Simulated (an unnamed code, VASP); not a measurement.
# NaSrCeSbO6: VASP beside the unnamed code

Wanted: the spread between two codes on one cell, functional and k mesh. The cell is taken from a series of runs on this material, whose earlier steps may have relaxed, scaled, displaced or heated it; both programs get it as it stands.

Calculated with the unnamed code; plane waves, with VASP 6.6.1 beside it; HSE06.

## (1) Starting point

The structure is cubic, space group F-43m (No. 216). Conventional cell: a = 8.420 Å, b = 8.420 Å, c = 8.420 Å, α = 90.00°, β = 90.00°, γ = 90.00°. Nearest to Na lie 12 O at 2.98 Å. Nearest to Sr lie 12 O at 2.98 Å. Ce has 6 O at 2.21 Å nearest. Nearest to Sb lie 6 O at 2.00 Å. Nearest to O lie 1 Sb at 2.00 Å and 1 Ce at 2.21 Å and 2 Sr at 2.98 Å and 2 Na at 2.98 Å. Farther neighbours and most contacts between anions are not listed.

## (2) VASP: single point, HSE06

A single point takes one fixed geometry, so differences don't come from the geometry; what else differs is listed under the comparison.

Lines of VASP's logs that name or quote its potential files are left out.

The run reads the wave functions of an earlier VASP run, which isn't shown here.

Contents of INCAR:

```
SYSTEM = NaSrCeSbO6
PREC = Accurate
ENCUT = 520
EDIFF = 1E-06
NELM = 100
ISMEAR = 0
SIGMA = 0.01
LREAL = .FALSE.
ALGO = Normal
LHFCALC = .TRUE.
AEXX = 0.25
GGA = PE
HFSCREEN = 0.208
LASPH = .TRUE.
NBANDS = 45
PRECFOCK = Fast
LORBIT = 11
LWAVE = .FALSE.
LCHARG = .FALSE.
KPAR = 8
NCORE = 2
ISIF = 2
```

Contents of POSCAR:

```
NaSrCeSbO6
1.0
    0.0000000000      4.2099811900      4.2099811900
    4.2099811900      0.0000000000      4.2099811900
    4.2099811900      4.2099811900      0.0000000000
Na Sr Ce Sb O
1 1 1 1 6
Direct
    0.7500000000      0.7500000000      0.7500000000
    0.2500000000      0.2500000000      0.2500000000
    0.0000000000      0.0000000000      0.0000000000
    0.5000000000      0.5000000000      0.5000000000
    0.7374854500      0.2625145500      0.2625145500
    0.2625145500      0.7374854500      0.7374854500
    0.7374854500      0.7374854500      0.2625145500
    0.2625145500      0.2625145500      0.7374854500
    0.2625145500      0.7374854500      0.2625145500
    0.7374854500      0.2625145500      0.7374854500
```

Contents of KPOINTS:

```
Automatic mesh
0
Gamma
4 4 4
0 0 0
```

Potentials, in the order of the species: Na_pv, Sr_sv, Ce, Sb and O (PBE family, release 64).

Command:

```console
mpirun -np 16 vasp_std
```

Numbers of over 12 decimals in the logs are rounded to 6 here.

Log:

```text
[banner, memory and clock lines left out]
running   16 mpi-ranks, on    1 nodes
 distrk:  each k-point on    2 cores,    8 groups
 distr:  one band on    2 cores,    1 groups

 POSCAR found type information on POSCAR NaSrCeSbO
 POSCAR found :  5 types and      10 ions
 LDA part: xc-table for (Slater+PW92), standard interpolation
 found WAVECAR, reading the header
 POSCAR, INCAR and KPOINTS ok, starting setup
 FFT: planning ... GRIDC
 FFT: planning ... GRID_SOFT
 FFT: planning ... GRID
 reading WAVECAR
 the WAVECAR file was read successfully
 initial charge from wavefunction
 entering main loop
       N       E                     dE             d eps       ncg     rms          rms(c)
DAV:   1    -0.824955307914E+02   -0.82496E+02   -0.48993E+00  1022   0.242E+01    0.217E+01
DAV:   2    -0.820198763976E+02    0.47565E+00   -0.10130E+00   898   0.103E+01    0.130E+01
DAV:   3    -0.820929183138E+02   -0.73042E-01   -0.27741E-01   936   0.378E+00    0.857E+00
DAV:   4    -0.820743478740E+02    0.18570E-01   -0.89295E-02  1052   0.334E+00    0.542E+00
DAV:   5    -0.820770380911E+02   -0.26902E-02   -0.11941E-02   883   0.666E-01    0.317E+00
DAV:   6    -0.820766706570E+02    0.36743E-03   -0.40470E-03  1152   0.575E-01    0.184E+00
DAV:   7    -0.820766755737E+02   -0.49167E-05   -0.97973E-04  1147   0.259E-01    0.113E+00
DAV:   8    -0.820766900054E+02   -0.14432E-04   -0.16487E-04  1072   0.108E-01    0.686E-01
DAV:   9    -0.820766830221E+02    0.69833E-05   -0.33453E-05  1104   0.572E-02    0.404E-01
DAV:  10    -0.820766862939E+02   -0.32719E-05   -0.84190E-06   992   0.151E-02    0.244E-01
DAV:  11    -0.820766882408E+02   -0.19468E-05   -0.17945E-06   600   0.162E-02    0.148E-01
DAV:  12    -0.820766899000E+02   -0.16593E-05   -0.15084E-06   576   0.745E-03    0.880E-02
DAV:  13    -0.820766910430E+02   -0.11430E-05   -0.62771E-07   480   0.478E-03    0.530E-02
DAV:  14    -0.820766917950E+02   -0.75201E-06   -0.36030E-07   480   0.388E-03
   1 F= -.82076692E+02 E0= -.82076692E+02  d E =-.274149-114
```

Parts of OUTCAR (step 2):

```text
ion  position               nearest neighbor table
   1  0.750  0.750  0.750-
   2  0.250  0.250  0.250-   5 2.98   8 2.98   9 2.98   6 2.98   8 2.98  10 2.98   6 2.98   7 2.98
                             9 2.98   5 2.98   7 2.98  10 2.98   3 3.65   3 3.65   4 3.65   3 3.65
   3  0.000  0.000  0.000-   5 2.21   6 2.21   7 2.21   8 2.21   9 2.21  10 2.21   2 3.65   2 3.65
                             2 3.65   2 3.65
   4  0.500  0.500  0.500-   5 2.00   6 2.00   7 2.00   8 2.00   9 2.00  10 2.00   2 3.65   2 3.65
                             2 3.65   2 3.65
   5  0.737  0.263  0.263-   4 2.00   3 2.21   2 2.98   2 2.98
   6  0.263  0.737  0.737-   4 2.00   3 2.21   2 2.98   2 2.98
   7  0.737  0.737  0.263-   4 2.00   3 2.21   2 2.98   2 2.98
   8  0.263  0.263  0.737-   4 2.00   3 2.21   2 2.98   2 2.98
   9  0.263  0.737  0.263-   4 2.00   3 2.21   2 2.98   2 2.98
  10  0.737  0.263  0.737-   4 2.00   3 2.21   2 2.98   2 2.98

  LATTYP: Found a face centered cubic cell.
 ALAT       =     8.4199623800

 Subroutine GETGRP returns: Found 24 space group operations
 (whereof 24 operations were pure point group operations)

The static configuration has the point symmetry T_d .

 Found      8 irreducible k-points:

   k-points           NKPTS =      8   k-points in BZ     NKDIM =     64   number of bands    NBANDS=     45

   dimension x,y,z NGX =    48 NGY =   48 NGZ =   48
   dimension x,y,z NGXF=    96 NGYF=   96 NGZF=   96

   ENCUT  =  520.0 eV  38.22 Ry    6.18 a.u.  11.07 11.07 11.07*2*pi/ulx,y,z

   NELECT =      70.0000    total number of electrons

 k-points in reciprocal lattice and weights: Automatic mesh
   0.00000000  0.00000000  0.00000000       0.016
   0.25000000  0.00000000  0.00000000       0.125
   0.50000000  0.00000000  0.00000000       0.062
   0.25000000  0.25000000  0.00000000       0.094
   0.50000000  0.25000000  0.00000000       0.375
  -0.25000000  0.25000000  0.00000000       0.188
   0.50000000  0.50000000  0.00000000       0.047
  -0.25000000  0.50000000  0.25000000       0.094

  exchange ACFDT corr.  =         0.00000000  see jH, gK, PRB 81, 115126

 average (electrostatic) potential at core
       1 -38.7399       2 -32.3784       3 -76.4956       4 -85.2621       5 -64.1231
       6 -64.1231       7 -64.1231       8 -64.1231       9 -64.1230      10 -64.1230

 E-fermi :   2.1773

 k-point     1 :       0.0000    0.0000    0.0000
  band No.  band energies     occupation
    ...
     31       0.8409      2.00000
     32       0.8409      2.00000
     33       2.0174      2.00000
     34       2.0174      2.00000
     35       2.0174      2.00000
     36       5.9381      0.00000
     37       6.1515      0.00000
     38       6.1515      0.00000
     39       6.1515      0.00000
     40       6.4233      0.00000
    ...

 k-point     2 :       0.2500    0.0000    0.0000
  band No.  band energies     occupation
    ...
     31       0.9195      2.00000
     32       0.9841      2.00000
     33       1.8079      2.00000
     34       1.8079      2.00000
     35       1.8285      2.00000
     36       5.9468      0.00000
     37       6.0649      0.00000
     38       6.1263      0.00000
     39       6.1263      0.00000
     40       6.1811      0.00000
    ...

 k-point     3 :       0.5000    0.0000    0.0000
  band No.  band energies     occupation
    ...
     31       1.1715      2.00000
     32       1.2647      2.00000
     33       1.5035      2.00000
     34       1.5568      2.00000
     35       1.5568      2.00000
     36       5.8688      0.00000
     37       5.9559      0.00000
     38       6.1062      0.00000
     39       6.1062      0.00000
     40       6.2095      0.00000
    ...

  Total       -5.4632350     -5.4632350     -5.4632350      0.0000000      0.0000000      0.0000000
  in kB      -58.6529688    -58.6529688    -58.6529688      0.0000000      0.0000000      0.0000000
  external PRESSURE =     -58.6529688 kB  Pullay stress =       0.0000000 kB

  energy-cutoff  :      520.00
  volume of cell :      149.23
      direct lattice vectors                 reciprocal lattice vectors
     0.000000000  4.209981190  4.209981190    -0.118765376  0.118765376  0.118765376
     4.209981190  0.000000000  4.209981190     0.118765376 -0.118765376  0.118765376
     4.209981190  4.209981190  0.000000000     0.118765376  0.118765376 -0.118765376

 POSITION                                       TOTAL-FORCE (eV/Angst)
 -----------------------------------------------------------------------------------
      6.31497      6.31497      6.31497        -0.000000     -0.000000     -0.000000
      2.10499      2.10499      2.10499        -0.000000     -0.000000     -0.000000
      0.00000      0.00000      0.00000        -0.000000     -0.000000     -0.000000
      4.20998      4.20998      4.20998        -0.000000     -0.000000     -0.000000
      2.21036      4.20998      4.20998         0.300547     -0.000000     -0.000000
      6.20960      4.20998      4.20998        -0.300547     -0.000000     -0.000000
      4.20998      4.20998      6.20960        -0.000000     -0.000000     -0.300547
      4.20998      4.20998      2.21036        -0.000000     -0.000000      0.300547
      4.20998      2.21036      4.20998        -0.000000      0.300547     -0.000000
      4.20998      6.20960      4.20998        -0.000000     -0.300547     -0.000000
 -----------------------------------------------------------------------------------
    total drift:                               -0.000003      0.000004      0.000001

  FREE ENERGIE OF THE ION-ELECTRON SYSTEM (eV)
  ---------------------------------------------------
  free  energy   TOTEN  =       -82.0766917950 eV

  energy  without entropy=      -82.0766917950  energy(sigma->0) =      -82.07669180

 total charge
# of ion       s       p       d       f       tot
--------------------------------------------------
    1        0.022   5.968   0.000   0.000   5.990
    2        1.989   5.812   0.110   0.000   7.911
    3        2.041   5.843   1.014   0.823   9.721
    4        0.906   1.187   0.313   0.000   2.406
    5        1.572   3.483   0.000   0.000   5.055
    6        1.572   3.483   0.000   0.000   5.055
    7        1.572   3.483   0.000   0.000   5.055
    8        1.572   3.483   0.000   0.000   5.055
    9        1.572   3.483   0.000   0.000   5.055
   10        1.572   3.483   0.000   0.000   5.055
--------------------------------------------------
tot         14.390  39.711   1.436   0.823  56.360

[... 3 further parts left out ...]
```

This run has no spin polarisation, so a moment on Ce, if there is one, isn't seen.

(Continued in part 2 of 2.)

[Lines on the potential files, build, host, timing and source positions are cut from VASP's logs without a mark.]

[Logs are printed without paths, hosts, clocks, repeated set-up lines and the standing remarks that a program may print on its own settings, such as how far it seeks lower states.]

[Hosts, paths, dates, database ids (printed as entryN), source tags and the programs' standing remarks are cut or masked in the printed files.]

[VASP runs that did not converge can be left out without a line of their own.]
